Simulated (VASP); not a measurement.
Cost and result of VASP (PAW) for the band gap of KTaO3 (cubic perovskite). Gaps are without spin-orbit coupling. Each level names its cell: its own relaxed one, PBE's, or the starting one. A gap is the smallest over the k-mesh and a band path; hybrids may have named points in place of the path, and GW has the mesh alone. The cost counts the self-consistent run with its band path or extra points (for GW, with the PBE run and the diagonalisation ahead of it), each on the mesh and cut-off of its row, so the ratios hold those differences too. With PBE it took about 60 core-seconds. The timings are rough (shared machines, no repeats); factors under 2 mean little.

Unless said otherwise, spin-orbit coupling is left out, though it shifts the bands of the heavy elements here.

Measured: 3.64 eV (as given by Burak Himmetoglu et al., Journal of Physics Condensed Matter (2016), arXiv:1601.06205).

```
level                   k-mesh  cut-off (eV)  band gap (eV)  error (eV)         cost over PBE
----------------------  ------  ------------  -------------  ----------  --------------------
PBEsol (starting cell)   6×6×6           520            ___         ___  within a factor of 2
PBE (own cell)           6×6×6           520           2.11       -1.53             reference
LDA (own cell)           6×6×6           520           2.06       -1.58  within a factor of 2
r2SCAN (own cell)        6×6×6           520           2.58       -1.06         about 3 times
SCAN (own cell)          6×6×6           520            ___         ___                   ___
```

Question: Fill in the missing entries.

Answer: 
- PBEsol (starting cell), band gap (eV): 2.08
- PBEsol (starting cell), error (eV): -1.56
- SCAN (own cell), band gap (eV): 2.55
- SCAN (own cell), error (eV): -1.09
- SCAN (own cell), cost over PBE: about 4 times

Left out are levels that failed, ran on another kind of processor or have no fit band path; at most nine are shown.

The compound is KTaO3 in the cubic perovskite structure. The cell was not relaxed with PBEsol; the other levels use their own relaxed cells.
